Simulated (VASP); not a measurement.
## GaNi: equation of state with PBE

The system is GaNi.

```
Ga Ni
1.0
     2.88600    0.00000    0.00000
     0.00000    2.88600    0.00000
     0.00000    0.00000    2.88600
Ga Ni
1 1
Direct
  0.00000 0.00000 0.00000
  0.50000 0.50000 0.50000
```

- Program: VASP 6.6.1
- Task: equation of state
- Functional: PBE
- Potentials or basis: VASP PAW PBE potentials, release 64 (Ga_d, Ni)
- Cutoff: 520 eV
- k mesh: 9 × 9 × 9
- Occupations: fermi-dirac, width 0.05 eV
- Spin: collinear spin, ferromagnetic start
- Starting moments: [0.0, 1.0] μB
- Further INCAR settings: ALGO = Normal; EDIFF = 1e-07; NBANDS = 22

```yaml
Equilibrium_volume: 12.45 Å³/atom
Bulk_modulus: 152 GPa
Pressure_derivative_of_the_bulk_modulus: 4.9
```

Energy against volume, from the lowest point:
```csv
volume (Å³/atom),energy (meV/atom)
11.298,61.42
11.538,36.93
11.778,19.23
12.019,7.60
12.259,1.39
12.499,0.00
12.740,2.92
```

All runs of the series together: 3.2 min on 1 thread of Intel(R) Xeon(R) Platinum 8488C (Sapphire Rapids), on a shared host.

PBE usually gives volumes a little too large and moduli too small. Zero-point motion and thermal expansion aren't in these numbers.
